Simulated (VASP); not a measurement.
# A VASP study of Sc3CoC4 (r2SCAN): structure first, properties next, part 3 of 4

What structure and properties does r2SCAN give Sc3CoC4, and how near are they to the measured ones? The start is a cell from a database of measured crystal structures.

VASP 6.6.1, plane waves and PAW; the level of theory is named at each step.

So far, moment of the cell, from the last line of the log (μB): step 2 (full relaxation (r2SCAN)) 0.0998; step 3 (single point with fields (r2SCAN)) 0.103. The relaxed cell has a, b, c = 3.438, 4.325, 11.943 Å (conventional setting).

## (4) Bands along the symmetry lines (r2SCAN)

This step: r2SCAN, spin-polarised from a ferromagnetic start; plane waves and PAW (Sc_sv, Co, C) (VASP 6.6.1).

Levels along the symmetry lines show where the bands peak and cross; KPOINTS_OPT computes them in the converged potential.

INCAR reads:

```
SYSTEM = Sc3CoC4
PREC = Accurate
ENCUT = 520
EDIFF = 1E-06
NELM = 100
ISMEAR = 0
SIGMA = 0.05
LREAL = .FALSE.
ALGO = Normal
METAGGA = R2SCAN
LASPH = .TRUE.
NBANDS = 54
ISPIN = 2
MAGMOM = 0.005 0.003 0.003 0.087 -0 -0 -0 -0
LMAXMIX = 4
LORBIT = 11
LWAVE = .FALSE.
LCHARG = .FALSE.
KPAR = 4
```

POSCAR reads:

```
Sc3CoC4
1.0
   -3.4378842987      0.0000000000      0.0000000000
    0.0000000000      4.3248151082      0.0000000000
    1.7189421493     -2.1624075541     -5.9715049051
Sc Co C
3 1 4
Direct
    0.0000000000      0.5000000000      0.0000000000
    0.1880829397      0.1880829397      0.3761658795
    0.8119170603      0.8119170603      0.6238341205
    0.5000000000      0.0000000000      0.0000000000
    0.3765348697      0.2087679049      0.7530697394
    0.3765348697      0.5443018345      0.7530697394
    0.6234651303      0.7912320951      0.2469302606
    0.6234651303      0.4556981655      0.2469302606
```

KPOINTS reads:

```
Automatic mesh
0
Gamma
8 8 8
0 0 0
```

KPOINTS_OPT reads:

```
Line mode
12
Line-mode
Reciprocal
  0.00000000   0.00000000   0.00000000 GAMMA
  0.54143095   0.00000000  -0.27071548 X

  0.54143095   0.00000000  -0.27071548 X
  0.54143095   0.43443418  -0.48793257 L

  0.54143095   0.43443418  -0.48793257 L
  0.50000000   0.50000000  -0.50000000 T

  0.50000000   0.50000000  -0.50000000 T
  0.50000000   0.50000000  -0.25000000 W

  0.50000000   0.50000000  -0.25000000 W
  0.50000000   0.00000000   0.00000000 R

  0.50000000   0.00000000   0.00000000 R
  0.45856905   0.00000000   0.27071548 X1

  0.45856905   0.00000000   0.27071548 X1
  0.00000000   0.00000000   0.50000000 Z

  0.00000000   0.00000000   0.50000000 Z
  0.00000000   0.00000000   0.00000000 GAMMA

  0.00000000   0.00000000   0.00000000 GAMMA
  0.00000000   0.56556582  -0.28278291 Y

  0.00000000   0.56556582  -0.28278291 Y
  0.00000000   0.50000000   0.00000000 S

  0.00000000   0.50000000   0.00000000 S
  0.50000000   0.50000000  -0.25000000 W

  0.45856905   0.56556582  -0.51206743 L1
  0.00000000   0.56556582  -0.28278291 Y

  0.00000000   0.43443418   0.28278291 Y1
  0.00000000   0.00000000   0.50000000 Z
```

The projector-augmented-wave data sets are Sc_sv, Co and C (PBE family, release 64).

On the command line:

```sh
mpirun -np 4 vasp_std
```

Log:

```text
[banner, memory and clock lines left out]
running    4 mpi-ranks, on    1 nodes
 distrk:  each k-point on    1 cores,    4 groups
 distr:  one band on    1 cores,    1 groups

 POSCAR found type information on POSCAR ScCoC
 POSCAR found :  3 types and       8 ions
 [... a notice as in an earlier step ...]

 LDA part: xc-table for (None), standard interpolation
 POSCAR, INCAR and KPOINTS ok, starting setup
 FFT: planning ... GRIDC
 FFT: planning ... GRID_SOFT
 FFT: planning ... GRID
 WAVECAR not read
 entering main loop
       N       E                     dE             d eps       ncg     rms          rms(c)
DAV:   1     0.762766994737E+03    0.76277E+03   -0.24753E+04 20584   0.124E+03
DAV:   2    -0.323383008882E+02   -0.79511E+03   -0.75741E+03 20520   0.449E+02
DAV:   3    -0.112518106004E+03   -0.80180E+02   -0.74821E+02 27898   0.152E+02
DAV:   4    -0.118330952846E+03   -0.58128E+01   -0.56613E+01 33120   0.438E+01
DAV:   5    -0.118455383090E+03   -0.12443E+00   -0.12415E+00 33224   0.800E+00    0.353E+01
DAV:   6    -0.124745912233E+03   -0.62905E+01   -0.37883E+02 29992   0.112E+02    0.711E+01
DAV:   7    -0.960419737564E+02    0.28704E+02   -0.39348E+01 31808   0.633E+01    0.180E+01
DAV:   8    -0.927667647749E+02    0.32752E+01   -0.18678E+01 27128   0.555E+01    0.170E+01
DAV:   9    -0.915094615452E+02    0.12573E+01   -0.14318E+01 30854   0.205E+01    0.648E+00
DAV:  10    -0.914546921874E+02    0.54769E-01   -0.75774E-01 31824   0.505E+00    0.430E+00
DAV:  11    -0.913737689665E+02    0.80923E-01   -0.12154E-01 33668   0.323E+00    0.214E+00
DAV:  12    -0.913680198480E+02    0.57491E-02   -0.23120E-02 31458   0.897E-01    0.155E+00
DAV:  13    -0.913632164561E+02    0.48034E-02   -0.49713E-03 34152   0.496E-01    0.867E-01
DAV:  14    -0.913604440771E+02    0.27724E-02   -0.27762E-03 28424   0.376E-01    0.483E-01
DAV:  15    -0.913597184637E+02    0.72561E-03   -0.13766E-03 36672   0.196E-01    0.275E-01
DAV:  16    -0.913594937512E+02    0.22471E-03   -0.33002E-04 36480   0.119E-01    0.136E-01
DAV:  17    -0.913594332224E+02    0.60529E-04   -0.14079E-04 35458   0.764E-02    0.416E-02
DAV:  18    -0.913594336838E+02   -0.46143E-06   -0.20744E-05 28906   0.211E-02    0.253E-02
DAV:  19    -0.913594335699E+02    0.11394E-06   -0.23963E-06 15584   0.106E-02
   1 F= -.91359434E+02 E0= -.91357252E+02  d E =-.436320E-02  mag=     0.0355
 Start KPOINTS_OPT (optional k-point list driver)
k-point batch [1-95\156]
       N       E                     dE             ncg
DAV:   1     0.241131858665E+05   -0.12999E+06    20608
DAV:   2    -0.496214154840E+05   -0.73735E+05    20526
DAV:   3    -0.559494323948E+05   -0.63280E+04    23738
DAV:   4    -0.564019024216E+05   -0.45247E+03    32248
DAV:   5    -0.564082117572E+05   -0.63093E+01    31654
DAV:   6    -0.564083593058E+05   -0.14755E+00    32168
DAV:   7    -0.564083654602E+05   -0.61544E-02    32978
DAV:   8    -0.564083658290E+05   -0.36873E-03    32192
DAV:   9    -0.564083658496E+05   -0.20637E-04    24330
DAV:  10    -0.564083658513E+05   -0.16559E-05    14256
DAV:  11    -0.564083658520E+05   -0.69823E-06    13682
k-point batch [96-156\156]
       N       E                     dE             ncg
DAV:   1     0.549761963208E+05   -0.60984E+05    13240
DAV:   2     0.742547901272E+04   -0.47551E+05    13182
DAV:   3     0.319324617408E+04   -0.42322E+04    15426
DAV:   4     0.287669326473E+04   -0.31655E+03    20632
DAV:   5     0.287203120442E+04   -0.46621E+01    20392
DAV:   6     0.287193740710E+04   -0.93797E-01    20372
DAV:   7     0.287193285725E+04   -0.45498E-02    21160
DAV:   8     0.287193257939E+04   -0.27786E-03    20952
DAV:   9     0.287193256236E+04   -0.17026E-04    15024
DAV:  10     0.287193256121E+04   -0.11561E-05     9450
DAV:  11     0.287193256077E+04   -0.43956E-06     8808
```

Elapsed: 16 min, on 4 MPI ranks of Intel Xeon 6975P-C (Granite Rapids), shared host; peak memory 4.5 GiB.

From OUTCAR (step 4):

```text
The static configuration has the point symmetry D_2h.

 Found     95 irreducible k-points:

   k-points           NKPTS =     95   k-points in BZ     NKDIM =     95   number of bands    NBANDS=     54

   NELECT =      58.0000    total number of electrons

 E-fermi :   6.9295

 spin component 1
 k-point     1 :       0.0000    0.0000    0.0000
  band No.  band energies     occupation
    ...
     23       3.9217      1.00000
     24       4.2989      1.00000
     25       5.0646      1.00000
     26       5.4832      1.00000
     27       5.7741      1.00000
     28       7.0741      0.00002
     29       7.5765      0.00000
     30       7.7023      0.00000
     31       7.7125      0.00000
     32       7.9015      0.00000
    ...

 k-point     2 :       0.1250    0.0000    0.0000
  band No.  band energies     occupation
    ...
     24       4.3329      1.00000
     25       4.9624      1.00000
     26       5.5445      1.00000
     27       5.6736      1.00000
     28       6.7872      0.99997
     29       7.0293      0.00239
     30       7.5604      0.00000
     31       7.8440      0.00000
     32       8.3173      0.00000
     33       8.7475      0.00000
    ...

 k-point     3 :       0.2500    0.0000    0.0000
  band No.  band energies     occupation
    ...
     25       4.8107      1.00000
     26       5.4539      1.00000
     27       5.6758      1.00000
     28       6.0895      1.00000
     29       6.5007      1.00000
     30       7.6855      0.00000
     31       7.8726      0.00000
     32       8.2602      0.00000
     33       9.6181      0.00000
     34       9.6310      0.00000
    ...

 k-point     4 :       0.3750    0.0000    0.0000
  band No.  band energies     occupation
    ...
     25       5.1736      1.00000
     26       5.3069      1.00000
     27       5.5072      1.00000
     28       5.8052      1.00000
     29       6.0466      1.00000
     30       6.9846      0.05957
     31       7.8573      0.00000
     32       8.7837      0.00000
     33       9.4272      0.00000
     34       9.9870      0.00000
    ...

  Total        0.0768208      0.0366626      0.0747844      0.0000000      0.0000000      0.0000000
  in kB        1.3862659      0.6615931      1.3495184      0.0000000      0.0000000      0.0000000
  external PRESSURE =       1.1324591 kB  Pullay stress =       0.0000000 kB

 POSITION                                       TOTAL-FORCE (eV/Angst)
 -----------------------------------------------------------------------------------
      0.00000      2.16241      0.00000         0.000000     -0.000000     -0.000000
      0.00000     -0.00000     -2.24628        -0.000000     -0.000000     -0.005358
     -1.71894      2.16241     -3.72523         0.000000      0.000000      0.005358
     -1.71894      0.00000      0.00000         0.000000      0.000000     -0.000000
     -0.00000     -0.72556     -4.49696        -0.000000      0.006622     -0.005096
     -0.00000      0.72556     -4.49696        -0.000000     -0.006622     -0.005096
     -1.71894      2.88797     -1.47455         0.000000     -0.006622      0.005096
     -1.71894      1.43685     -1.47455         0.000000      0.006622      0.005096
 -----------------------------------------------------------------------------------
    total drift:                               -0.000000      0.000000      0.000000

  FREE ENERGIE OF THE ION-ELECTRON SYSTEM (eV)
  ---------------------------------------------------
  free  energy   TOTEN  =       -91.3594335699 eV

  energy  without entropy=      -91.3550703714  energy(sigma->0) =      -91.35725197

 total charge
# of ion       s       p       d       tot
------------------------------------------
    1        2.190   6.234   1.213   9.638
    2        2.200   6.221   1.143   9.564
    3        2.200   6.221   1.143   9.564
    4        0.484   0.656   7.356   8.496
    5        0.879   1.564   0.000   2.444
    6        0.879   1.564   0.000   2.444
    7        0.879   1.564   0.000   2.444
    8        0.879   1.564   0.000   2.444
--------------------------------------------------
tot         10.592  25.589  10.856  47.036

 magnetization (x)
# of ion       s       p       d       tot
------------------------------------------
    1        0.000   0.000   0.002   0.002
    2        0.000   0.000   0.001   0.001
    3        0.000   0.000   0.001   0.001
    4        0.000   0.001   0.027   0.029
    5       -0.000   0.000   0.000   0.000
    6       -0.000   0.000   0.000   0.000
    7       -0.000   0.000   0.000   0.000
    8       -0.000   0.000   0.000   0.000
--------------------------------------------------
tot          0.001   0.002   0.030   0.033

[... 7 parts as in an earlier step ...]

[... 9 further parts left out ...]
```

The cell is typed on its shortest vectors, so the axes of tensors and the coordinates of k-points follow the printed cell and not the standard setting.

This step gave:

* electronic steps: 19
* bands: 54
* free energy (TOTEN): -91.3594 eV
* energy at zero smearing: -91.3573 eV
* pressure: 0.1132 GPa
* moment of the cell, from the last line of the log: 0.0355 μB

Spin moment in the PAW sphere by atom:

```csv
atom,spin moment in the PAW sphere (μB)
Sc1,0.0020
Sc2,0.0010
Sc3,0.0010
Co4,0.0290
C5,0.0000
C6,0.0000
C7,0.0000
C8,0.0000
```

Spin up. The electronic bands at the labelled points (eV, zero at the Fermi level; # counts the bands kept):

```csv
point,#12,#13,#14,#15,#16,#17,#18,#19
Γ,-1.45,-1.16,0.14,0.65,0.77,0.78,0.97,1.40
0.45 of the way,-1.48,-1.29,-0.72,-0.37,0.66,0.96,1.40,2.57
X,-1.63,-1.25,-1.19,-1.09,-0.58,1.06,2.05,2.26
0.45 of the way,-1.40,-1.25,-0.83,-0.64,-0.61,1.03,1.94,2.45
L,-1.69,-1.08,-0.82,-0.49,0.01,1.29,1.66,2.66
0.45 of the way,-1.77,-1.12,-0.81,-0.43,0.01,1.26,1.73,2.57
T,-1.85,-1.15,-0.80,-0.40,0.00,1.24,1.77,2.52
0.55 of the way,-1.82,-1.20,-0.82,-0.34,0.03,1.06,2.03,2.54
W,-1.81,-1.24,-0.83,-0.31,0.04,0.96,2.22,2.56
0.55 of the way,-1.24,-1.14,-1.03,-0.79,-0.26,0.79,2.37,2.40
R,-1.68,-1.12,-1.10,-1.06,-0.73,1.00,2.12,2.31
0.55 of the way,-1.66,-1.17,-1.15,-1.08,-0.67,1.03,2.11,2.28
X1,-1.63,-1.25,-1.19,-1.09,-0.58,1.06,2.05,2.26
0.55 of the way,-1.43,-1.16,-1.15,-0.62,0.66,1.25,1.52,2.10
Z,-1.17,-1.13,-0.99,-0.35,0.07,1.17,2.47,2.48
0.45 of the way,-1.31,-1.06,-0.41,-0.16,0.27,1.11,1.94,1.95
Γ,-1.45,-1.16,0.14,0.65,0.77,0.78,0.97,1.40
0.45 of the way,-1.71,-1.23,-1.00,0.10,0.51,1.43,1.62,1.95
Y,-1.38,-1.13,-0.91,-0.48,1.11,1.20,2.06,2.13
0.45 of the way,-1.39,-1.06,-1.03,-0.56,1.15,1.43,1.98,2.20
S,-1.36,-1.13,-1.03,-0.59,1.18,1.53,2.02,2.26
0.55 of the way,-1.53,-1.41,-0.68,-0.60,0.50,1.29,2.46,2.74
W,-1.81,-1.24,-0.83,-0.31,0.04,0.96,2.22,2.56
jump to L1,-1.69,-1.08,-0.82,-0.49,0.01,1.29,1.66,2.66
0.45 of the way,-1.56,-1.29,-0.64,-0.58,0.52,1.33,2.23,2.29
Y,-1.38,-1.13,-0.91,-0.48,1.11,1.20,2.06,2.13
```

Of the projections kept (Sc, Co, C), the largest for each band there; the rest of the weight can lie on other orbitals:

```csv
point,#12,#13,#14,#15,#16,#17,#18,#19
Γ,Co 0.90,Co 0.87,Sc 0.50,C 0.60,Sc 0.88,Sc 0.53,Sc 0.56,Sc 0.59
X,Co 0.88,Co 0.51,Sc 0.67,Co 0.84,Co 0.83,Co 0.38,Sc 0.85,Sc 0.78
L,Co 0.55,Co 0.73,Co 0.83,Sc 0.62,Co 0.49,Co 0.55,Sc 0.75,Sc 0.74
T,Sc 0.42,Co 0.76,Co 0.83,Sc 0.68,Co 0.51,Co 0.58,Sc 0.79,Sc 0.72
W,Sc 0.42,Co 0.66,Co 0.87,Sc 0.59,Co 0.52,Sc 0.45,Sc 0.51,Sc 0.73
R,Co 0.88,Sc 0.75,Sc 0.64,Co 0.85,Co 0.97,Co 0.39,Sc 0.90,Sc 0.73
```

Spin down. Electronic bands along the path, in eV, zero at the Fermi level; # counts the bands kept:

```csv
point,#12,#13,#14,#15,#16,#17,#18,#19
Γ,-1.42,-1.13,0.16,0.65,0.77,0.80,0.98,1.42
0.45 of the way,-1.46,-1.27,-0.72,-0.35,0.68,0.98,1.41,2.57
X,-1.60,-1.23,-1.18,-1.07,-0.53,1.08,2.06,2.27
0.45 of the way,-1.38,-1.24,-0.81,-0.60,-0.60,1.04,1.95,2.46
L,-1.68,-1.05,-0.78,-0.49,0.03,1.31,1.67,2.67
0.45 of the way,-1.76,-1.10,-0.77,-0.43,0.03,1.28,1.73,2.58
T,-1.84,-1.12,-0.76,-0.40,0.02,1.27,1.77,2.53
0.55 of the way,-1.82,-1.17,-0.78,-0.34,0.04,1.08,2.04,2.55
W,-1.80,-1.22,-0.78,-0.31,0.06,0.98,2.23,2.56
0.55 of the way,-1.23,-1.13,-1.02,-0.74,-0.25,0.80,2.38,2.40
R,-1.65,-1.12,-1.10,-1.04,-0.67,1.01,2.12,2.32
0.55 of the way,-1.63,-1.16,-1.14,-1.06,-0.63,1.04,2.11,2.29
X1,-1.60,-1.23,-1.18,-1.07,-0.53,1.08,2.06,2.27
0.55 of the way,-1.43,-1.14,-1.12,-0.61,0.66,1.26,1.54,2.10
Z,-1.14,-1.13,-0.96,-0.35,0.08,1.19,2.47,2.48
0.45 of the way,-1.29,-1.03,-0.40,-0.15,0.28,1.12,1.95,1.96
Γ,-1.42,-1.13,0.16,0.65,0.77,0.80,0.98,1.42
0.45 of the way,-1.69,-1.23,-0.99,0.11,0.53,1.44,1.63,1.95
Y,-1.36,-1.11,-0.91,-0.47,1.11,1.22,2.07,2.14
0.45 of the way,-1.36,-1.03,-1.03,-0.55,1.16,1.44,1.99,2.21
S,-1.33,-1.13,-1.01,-0.59,1.18,1.55,2.02,2.27
0.55 of the way,-1.50,-1.39,-0.65,-0.60,0.52,1.31,2.47,2.74
W,-1.80,-1.22,-0.78,-0.31,0.06,0.98,2.23,2.56
jump to L1,-1.68,-1.05,-0.78,-0.49,0.03,1.31,1.67,2.67
0.45 of the way,-1.53,-1.27,-0.64,-0.56,0.54,1.35,2.23,2.29
Y,-1.36,-1.11,-0.91,-0.47,1.11,1.22,2.07,2.14
```

Of the projections kept (Sc, Co, C), the largest for each band there; the rest of the weight can lie on other orbitals:

```csv
point,#12,#13,#14,#15,#16,#17,#18,#19
Γ,Co 0.90,Co 0.87,Sc 0.49,C 0.60,Sc 0.88,Sc 0.53,Sc 0.56,Sc 0.59
X,Co 0.88,Sc 0.51,Sc 0.67,Co 0.84,Co 0.84,Co 0.38,Sc 0.85,Sc 0.78
L,Co 0.56,Co 0.70,Co 0.86,Sc 0.62,Co 0.49,Co 0.55,Sc 0.75,Sc 0.74
T,Sc 0.42,Co 0.74,Co 0.86,Sc 0.68,Co 0.51,Co 0.58,Sc 0.79,Sc 0.71
W,Sc 0.42,Co 0.64,Co 0.88,Sc 0.59,Co 0.53,Sc 0.45,Sc 0.51,Sc 0.73
R,Co 0.88,Sc 0.76,Sc 0.64,Co 0.85,Co 0.97,Co 0.40,Sc 0.90,Sc 0.73
```

There is no gap at this level.

[end of part 3 of 4]

[Lines on the potential files, build, host, timing and source positions are cut from VASP's logs without a mark.]

[Logs are printed without paths, hosts, clocks, repeated set-up lines and the standing remarks that a program may print on its own settings, such as how far it seeks lower states.]

[Hosts, paths, dates, database ids (printed as entryN), source tags and the programs' standing remarks are cut or masked in the printed files.]

[A measured line is paired with the nearest computed mode of its activity, which favours agreement.]

[In band tables of VASP the shares of atoms and orbitals are scaled to a sum of 1 inside the atoms' spheres.]
